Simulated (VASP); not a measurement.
Wanted: the native input for a VASP 6.6.1 run.

```yaml
Task: single point
Functional: r2SCAN
Potentials_or_basis: VASP PAW PBE potentials, release 64 (Cs_sv, Cd, Cl)
Cutoff: 520 eV
k_mesh: 6 × 6 × 6
Occupations: gaussian, width 0.05 eV
Spin: no spin polarisation
Dipole_correction: no
Further_INCAR_settings: ALGO = Normal; EDIFF = 1e-06; NBANDS = 29
```

The system is CsCdCl3.

```xyz
5
Lattice="4.9920 0.0000 0.0000 0.0000 4.9920 0.0000 0.0000 0.0000 5.2000" Properties=species:S:1:pos:R:3 pbc="T T T"
Cs    0.0000    0.0000    0.0000
Cd    2.4960    2.4960    2.6000
Cl    0.0000    2.4960    2.6000
Cl    2.4960    0.0000    2.6000
Cl    2.4960    2.4960    0.0000
```

This cell differs from its parent crystal: strain -0.040 along x and y, +0.000 along z.

These files were run (other wordings do the same):

POSCAR

```
CsCdCl3
1.0
    4.9920000000      0.0000000000      0.0000000000
    0.0000000000      4.9920000000      0.0000000000
    0.0000000000      0.0000000000      5.2000000000
Cs Cd Cl
1 1 3
Direct
    0.0000000000      0.0000000000      0.0000000000
    0.5000000000      0.5000000000      0.5000000000
    0.0000000000      0.5000000000      0.5000000000
    0.5000000000      0.0000000000      0.5000000000
    0.5000000000      0.5000000000      0.0000000000
```

INCAR.step1

```
SYSTEM = CsCdCl3
ALGO = Normal ; EDIFF = 1E-4
ENCUT = 520 ; GGA = PE
ISMEAR = 0 ; LASPH = .TRUE.
LCHARG = .FALSE. ; LREAL = .FALSE.
LWAVE = .TRUE. ; NBANDS = 29
NELM = 80 ; PREC = Accurate
SIGMA = 0.05
```

INCAR.step2

```
SYSTEM = CsCdCl3
ALGO = Normal ; EDIFF = 1E-6
ENCUT = 520 ; ISIF = 2
ISMEAR = 0 ; ISTART = 1
LASPH = .TRUE. ; LCHARG = .TRUE.
LELF = .TRUE. ; LMIXTAU = .TRUE.
LREAL = .FALSE. ; LVHAR = .TRUE.
LWAVE = .FALSE. ; METAGGA = R2SCAN
NBANDS = 29 ; NELM = 80
PREC = Accurate ; SIGMA = 0.05
```

KPOINTS

```
k-points
0
G
  6 6 6
  0 0 0
```

Potentials or basis: VASP PAW PBE potentials, release 64 (Cs_sv, Cd, Cl).

Run with:

```bash
$ cat potpaw_PBE.64/Cs_sv/POTCAR potpaw_PBE.64/Cd/POTCAR potpaw_PBE.64/Cl/POTCAR > POTCAR
$ cp INCAR.step1 INCAR
$ mpirun -np 1 vasp_std > vasp.out
$ cp INCAR.step2 INCAR
$ mpirun -np 1 vasp_std > vasp.out
```

It gave:

| Quantity | Value |
| --- | --- |
| Pressure | 5.8 GPa |
| Band gap on the k mesh | 2.54 eV (least direct gap 3.50 eV) |

Caveat: the cell differs from its parent crystal (strain -0.040 along x and y, +0.000 along z); the cell stands under pressure; the PAW data sets were made with another functional, which shifts forces and pressure a little; spin-orbit coupling is left out, which moves the levels of the heavy elements.

It took 4.1 min on 1 thread of Intel(R) Xeon(R) 6975P-C (Granite Rapids), on a shared host, peak memory 0.35 GiB.
